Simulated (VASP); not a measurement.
# MgSn2Au2 (I4/mmm) in VASP: single point with PBEsol

Aim: the single point of MgSn2Au2 with PBEsol.

Everything below comes from runs of VASP 6.6.1. Logs are shortened: lines on timing, memory, paths and dates and some standing lists are left out, and cuts for length are marked.

### Step 1. The cell of the first run

The structure is tetragonal, space group I4/mmm (No. 139). Conventional cell: a = 4.444 Å, b = 4.444 Å, c = 10.272 Å, α = 90.00°, β = 90.00°, γ = 90.00°. Mg (site symmetry 4/mmm) has 10 Sn at 3.37 to 3.91 Å and 8 Au at 3.40 Å and 4 Mg at 4.44 Å within 4.5 Å. Within 3.2 Å of Sn (site symmetry 4mm) lie 1 Sn at 2.44 Å and 4 Au at 2.60 Å. Au (site symmetry -4m2) has 4 Sn at 2.60 Å and 4 Au at 3.14 Å and 4 Mg at 3.40 Å within 3.4 Å.

### Step 2. Single point, PBEsol

INCAR

```
SYSTEM = MgSn2Au2
  ALGO = Fast
  EDIFF = 1E-6
  ENCUT = 520
  GGA = PS
  ISIF = 2
  ISMEAR = 0
  LASPH = .TRUE.
  LCHARG = .FALSE.
  LREAL = .FALSE.
  LWAVE = .FALSE.
  NBANDS = 34
  NELM = 100
  PREC = Accurate
  SIGMA = 0.1
```

KPOINTS

```
k-points
0
G
  6 6 6
  0 0 0
```

POSCAR

```
MgSn2Au2
1.0
   -2.2218629130      2.2218629130      5.1359321499
    2.2218629130     -2.2218629130      5.1359321499
    2.2218629130      2.2218629130     -5.1359321499
Mg Sn Au
1 2 2
Direct
    0.0000000000      0.0000000000      0.0000000000
    0.3810867179      0.3810867179      0.0000000000
    0.6189132821      0.6189132821      0.0000000000
    0.7500000000      0.2500000000      0.5000000000
    0.2500000000      0.7500000000      0.5000000000
```

Potentials or basis: VASP PAW PBE potentials, release 64 (Mg, Sn_d, Au).

The run is started by

```console
$ cat potpaw_PBE.64/Mg/POTCAR potpaw_PBE.64/Sn_d/POTCAR potpaw_PBE.64/Au/POTCAR > POTCAR
$ mpirun -np 1 vasp_std > vasp.out
```

OUTCAR:

```text
SYSTEM = MgSn2Au2
   EDIFF = 1E-6
   ENCUT = 520
   GGA = PS
   ISIF = 2
   ISMEAR = 0
   LASPH = .TRUE.
   LREAL = .FALSE.
   NELM = 100
   PREC = Accurate

 ion  position               nearest neighbor table
   1  0.000  0.000  0.000-   3 3.37   3 3.37   3 3.37   2 3.37   3 3.37   2 3.37   2 3.37   2 3.37
                             5 3.40   4 3.40   5 3.40   4 3.40   4 3.40   4 3.40   5 3.40   5 3.40
   2  0.381  0.381  0.000-   3 2.44   4 2.60   5 2.60   5 2.60   4 2.60   1 3.37   1 3.37   1 3.37
                             1 3.37
   3  0.619  0.619  0.000-   2 2.44   4 2.60   5 2.60   4 2.60   5 2.60   1 3.37   1 3.37   1 3.37
                             1 3.37
   4  0.750  0.250  0.500-   2 2.60   3 2.60   2 2.60   3 2.60   5 3.14   5 3.14   5 3.14   5 3.14
                             1 3.40   1 3.40   1 3.40   1 3.40
   5  0.250  0.750  0.500-   2 2.60   3 2.60   2 2.60   3 2.60   4 3.14   4 3.14   4 3.14   4 3.14
                             1 3.40   1 3.40   1 3.40   1 3.40

  LATTYP: Found a body centered tetragonal cell.
 ALAT       =     4.4437258260
 C/A-ratio  =     2.3115432189

  Lattice vectors:

 A1 = (  -2.2218629130,   2.2218629130,   5.1359321499)
 A2 = (   2.2218629130,  -2.2218629130,   5.1359321499)
 A3 = (   2.2218629130,   2.2218629130,  -5.1359321499)

Analysis of symmetry for initial positions (statically):
=====================================================================
 Subroutine PRICEL returns:
 Original cell was already a primitive cell.

 Routine SETGRP: Setting up the symmetry group for a
 body centered tetragonal supercell.

 Subroutine GETGRP returns: Found 16 space group operations
 (whereof 16 operations were pure point group operations)
 out of a pool of 16 trial point group operations.

The static configuration has the point symmetry D_4h.

Analysis of symmetry for dynamics (positions and initial velocities):
=====================================================================
 Subroutine PRICEL returns:
 Original cell was already a primitive cell.

 Routine SETGRP: Setting up the symmetry group for a
 body centered tetragonal supercell.

 Subroutine GETGRP returns: Found 16 space group operations
 (whereof 16 operations were pure point group operations)
 out of a pool of 16 trial point group operations.

The dynamic configuration has the point symmetry D_4h.

 Subroutine INISYM returns: Found 16 space group operations
 (whereof 16 operations are pure point group operations),
 and found     1 'primitive' translations

----------------------------------------------------------------------------------------

                                     Primitive cell

  volume of cell :     101.4177

  direct lattice vectors                    reciprocal lattice vectors
    -2.221862913  2.221862913  5.135932150     0.000000000  0.225036386  0.097353311
     2.221862913 -2.221862913  5.135932150     0.225036386  0.000000000  0.097353311
     2.221862913  2.221862913 -5.135932150     0.225036386  0.225036386  0.000000000

  length of vectors
     6.020892679  6.020892679  6.020892679     0.245191848  0.245191848  0.318249509

  position of ions in fractional coordinates (direct lattice)
     0.000000000  0.000000000  0.000000000
     0.381086718  0.381086718  0.000000000
     0.618913282  0.618913282  0.000000000
     0.750000000  0.250000000  0.500000000
     0.250000000  0.750000000  0.500000000

  ion indices of the primitive-cell ions
   primitive index   ion index
                 1           1
                 2           2
                 3           3
                 4           4
                 5           5

----------------------------------------------------------------------------------------

 KPOINTS: k-points

Automatic generation of k-mesh.
 Grid dimensions read from file:
 generate k-points for:    6    6    6

 Generating k-lattice:

  Cartesian coordinates                     Fractional coordinates (reciprocal lattice)
     0.000000000  0.037506064  0.016225552     0.166666667  0.000000000  0.000000000
     0.037506064  0.000000000  0.016225552     0.000000000  0.166666667  0.000000000
     0.037506064  0.037506064  0.000000000     0.000000000  0.000000000  0.166666667

  Length of vectors
     0.040865308  0.040865308  0.053041585

  Shift w.r.t. Gamma in fractional coordinates (k-lattice)
     0.000000000  0.000000000  0.000000000

 Subroutine IBZKPT returns following result:
 ===========================================

 Found     30 irreducible k-points:

 Following reciprocal coordinates:
            Coordinates               Weight
  0.000000  0.000000  0.000000      1.000000
  0.166667  0.000000 -0.000000      8.000000
  0.333333  0.000000 -0.000000      8.000000
  0.500000  0.000000 -0.000000      4.000000
  0.166667  0.166667 -0.000000      8.000000
  0.333333  0.166667 -0.000000     16.000000
[... 16 lines left out ...]
 -0.333333 -0.333333  0.166667      8.000000
 -0.166667 -0.333333  0.166667      8.000000
 [... further k-points ...]
   k-points           NKPTS =     30   k-points in BZ     NKDIM =     30   number of bands    NBANDS=     34
   number of dos      NEDOS =    301   number of ions     NIONS =      5
   total plane-waves  NPLWV = 110592
   dimension x,y,z NGX =    48 NGY =   48 NGZ =   48
   dimension x,y,z NGXF=    96 NGYF=   96 NGZF=   96
   ions per type =               1   2   2
   NGX,Y,Z   is equivalent  to a cutoff of  13.25, 13.25, 13.25 a.u.
   NGXF,Y,Z  is equivalent  to a cutoff of  26.51, 26.51, 26.51 a.u.
 SYSTEM =  MgSn2Au2
   PREC   = accura    normal or accurate (medium, high low for compatibility)
   ISTART =      0    job   : 0-new  1-cont  2-samecut
   ICHARG =      2    charge: 1-file 2-atom 10-const
   ISPIN  =      1    spin polarized calculation?
   LNONCOLLINEAR =      F non collinear calculations
   LSORBIT =      F    spin-orbit coupling
   LASPH  =      T    aspherical Exc in radial PAW
   ENCUT  =  520.0 eV  38.22 Ry    6.18 a.u.  11.19 11.19 11.19*2*pi/ulx,y,z
   NELM   =    100;   NELMIN=  2; NELMDL= -5     # of ELM steps
   EDIFF  = 0.1E-05   stopping-criterion for ELM
   LREAL  =      F    real-space projection
   EDIFFG = 0.1E-04   stopping-criterion for IOM
   NSW    =      0    number of steps for IOM
   IBRION =     -1    ionic relax: 0-MD 1-quasi-New 2-CG
   NFREE  =      0    steps in history (QN), initial steepest desc. (CG)
   ISIF   =      2    stress and relaxation
   ISYM   =      2    0-nonsym 1-usesym 2-fastsym
   POTIM  = 0.5000    time-step for ionic-motion
   TEBEG  =    0.0;   TEEND  =   0.0 temperature during run
   PSTRESS=    0.0 pullay stress
   NELECT =      52.0000    total number of electrons
   NUPDOWN=      -1.0000    fix difference up-down
   EMIN   =  10.00;   EMAX   =-10.00  energy-range for DOS
   EFERMI =   0.00;   METHOD = LEGACY
   ISMEAR =     0;   SIGMA  =   0.10  broadening in eV -4-tet -1-fermi 0-gaus
   EFERMI_NEDOS =   21; number of points for ismear=-14 and -15
   IALGO  =     68    algorithm
   IMIX   =      4    mixing-type and parameters
     AMIX     =   0.40;   BMIX     =  1.00
     AMIX_MAG =   1.60;   BMIX_MAG =  1.00
  volume/ion in A,a.u.               =      20.28       136.88
  Fermi-wavevector in a.u.,A,eV,Ry     =   1.310302  2.476111 23.359719  1.716891
  Thomas-Fermi vector in A             =   2.440841
   LORBIT       =      0    0 simple, 1 ext, 2 COOP (PROOUT), +10 PAW based schemes
   GGA     = PS    functional components
   LHFCALC =     F    Hartree Fock is set to
   AEXX    =    0.0000 exact exchange contribution
   IVDW    =     0    specifies the selected vdW correction
   LEPSILON=     F    determine dielectric tensor
   LRPA    =     F    only Hartree local field effects (RPA)
 non-spin polarized calculation
 RMM-DIIS sequential band-by-band and
 Gauss-broadening in eV      SIGMA  =   0.10
  energy-cutoff  :      520.00
  volume of cell :      101.42
 maximum number of plane-waves:      2796
 NGX is ok and might be reduce to    48
   NGX = 23   NGY = 23   NGZ = 23

 number of electron      52.0000006 magnetization

 Free energy of the ion-electron system (eV)
  ---------------------------------------------------
  ext. energy  EPLUGINS =         0.00000000
  ---------------------------------------------------
  free energy    TOTEN  =       -17.09863036 eV

  energy without entropy =      -17.09247042  energy(sigma->0) =      -17.09555039

 E-fermi :   8.7557     XC(G=0): -11.1652

 val. band max:        8.7125165087   @ k =   0.3333   0.3333   0.1667
 cond. band min:       8.7679120020   @ k =   0.5000   0.0000  -0.0000
 fundamental gap:      0.0553954933
 Fermi energy:         8.7556918311

 k-point     1 :       0.0000    0.0000    0.0000
  band No.  band energies     occupation
      1     -13.6235      2.00000
      2     -13.2681      2.00000
      3     -13.2681      2.00000
      4     -13.0558      2.00000
      5     -13.0149      2.00000
      6     -13.0083      2.00000
[... 26 lines left out ...]
     33      13.9096      0.00000
     34      16.7236      0.00000

 k-point     2 :       0.1667    0.0000   -0.0000
  band No.  band energies     occupation
      1     -13.6234      2.00000
      2     -13.2734      2.00000
      3     -13.2694      2.00000
      4     -13.0562      2.00000
      5     -13.0114      2.00000
      6     -13.0063      2.00000
[... 26 lines left out ...]
     33      13.3476      0.00000
     34      16.0130      0.00000

 k-point     3 :       0.3333    0.0000   -0.0000
  band No.  band energies     occupation
      1     -13.6233      2.00000
      2     -13.2840      2.00000
      3     -13.2720      2.00000
      4     -13.0564      2.00000
      5     -13.0046      2.00000
      6     -13.0018      2.00000
[... 26 lines left out ...]
     33      14.9138      0.00000
     34      15.6387      0.00000
[... 704 lines left out ...]
 k-point    23 :      -0.3333   -0.3333    0.1667
  band No.  band energies     occupation
      1     -13.6246      2.00000
      2     -13.2795      2.00000
      3     -13.2770      2.00000
      4     -13.0634      2.00000
      5     -13.0008      2.00000
      6     -12.9955      2.00000
[... 26 lines left out ...]
     33      14.0802      0.00000
     34      15.1202      0.00000

 k-point    24 :      -0.1667   -0.3333    0.1667
  band No.  band energies     occupation
      1     -13.6245      2.00000
      2     -13.2765      2.00000
      3     -13.2725      2.00000
      4     -13.0628      2.00000
      5     -13.0049      2.00000
      6     -12.9995      2.00000
[... 26 lines left out ...]
     33      13.5557      0.00000
     34      14.7472      0.00000

 [... further k-points ...]
[... 5 lines left out ...]
  --------------------------------------------------------------------------------------
  -------------------------------------------------------------------------------------
  Total        9.1481306      9.1481306     15.2049278      0.0000000      0.0000000      0.0000000
  in kB      144.5203979    144.5203979    240.2045097      0.0000000      0.0000000      0.0000000
  external PRESSURE =     176.4151018 kB  Pullay stress =       0.0000000 kB

 VOLUME and BASIS-vectors are now :
 -----------------------------------------------------------------------------
  energy-cutoff  :      520.00
  volume of cell :      101.42
      direct lattice vectors                 reciprocal lattice vectors
    -2.221862913  2.221862913  5.135932150     0.000000000  0.225036386  0.097353311
     2.221862913 -2.221862913  5.135932150     0.225036386  0.000000000  0.097353311
     2.221862913  2.221862913 -5.135932150     0.225036386  0.225036386  0.000000000

 POSITION                                       TOTAL-FORCE (eV/Angst)
 -----------------------------------------------------------------------------------
      0.00000      0.00000      0.00000        -0.000000     -0.000000     -0.000000
      0.00000      0.00000      3.91447        -0.000000     -0.000000     -1.491321
      0.00000      0.00000      6.35739         0.000000      0.000000      1.491321
      0.00000      2.22186      2.56797        -0.000000     -0.000000     -0.000000
      2.22186      0.00000      2.56797        -0.000000     -0.000000     -0.000000
 -----------------------------------------------------------------------------------
    total drift:                                0.000000     -0.000000      0.000000

  FREE ENERGIE OF THE ION-ELECTRON SYSTEM (eV)
  ---------------------------------------------------
  free  energy   TOTEN  =       -17.0986303648 eV

  energy  without entropy=      -17.0924704190  energy(sigma->0) =      -17.09555039
```

Wall time 1.8 min (1 thread of Intel Xeon 6975P-C (Granite Rapids), shared host); peak memory 0.38 GiB.

What came out:

* Free energy: -17.0986 eV
* Pressure: 17.6 GPa
* Largest force: 1.491 eV/Å
* Band gap on the k mesh: zero (bands 26 and 27 overlap by 3.04 eV)

Forces on the atoms (eV/Å):
```
Mg   0.000  0.000  0.000
Sn   0.000  0.000 -1.491
Sn   0.000  0.000  1.491
Au   0.000  0.000  0.000
Au   0.000  0.000  0.000
```

Levels at points of the mesh, in eV from the Fermi level:
```tsv
k point	band 22	band 23	band 24	band 25	band 26	band 27	band 28	band 29	band 30	band 31
(0.00, 0.00, 0.00)	-3.71	-3.61	-1.28	-1.28	0.02	0.55	0.64	0.64	1.89	3.18
(0.50, 0.00, 0.00)	-5.30	-4.38	-2.77	0.01	0.66	1.38	1.66	1.98	3.41	4.20
(0.50, 0.50, 0.00)	-4.76	-3.67	-3.54	-3.20	-2.81	-0.49	0.28	2.30	2.61	6.38
(0.50, 0.50, 0.50)	-3.71	-2.67	-2.67	-0.38	0.03	1.95	2.66	4.36	4.36	4.66
```

Caveat: the stress differs along the axes, from 14 to 24 GPa; the PAW data sets were made with another functional, which shifts forces and pressure a little; spin-orbit coupling is left out, which moves the levels of the heavy elements.

The gap in the log of VASP goes by the Fermi energy; the results here count the filled bands.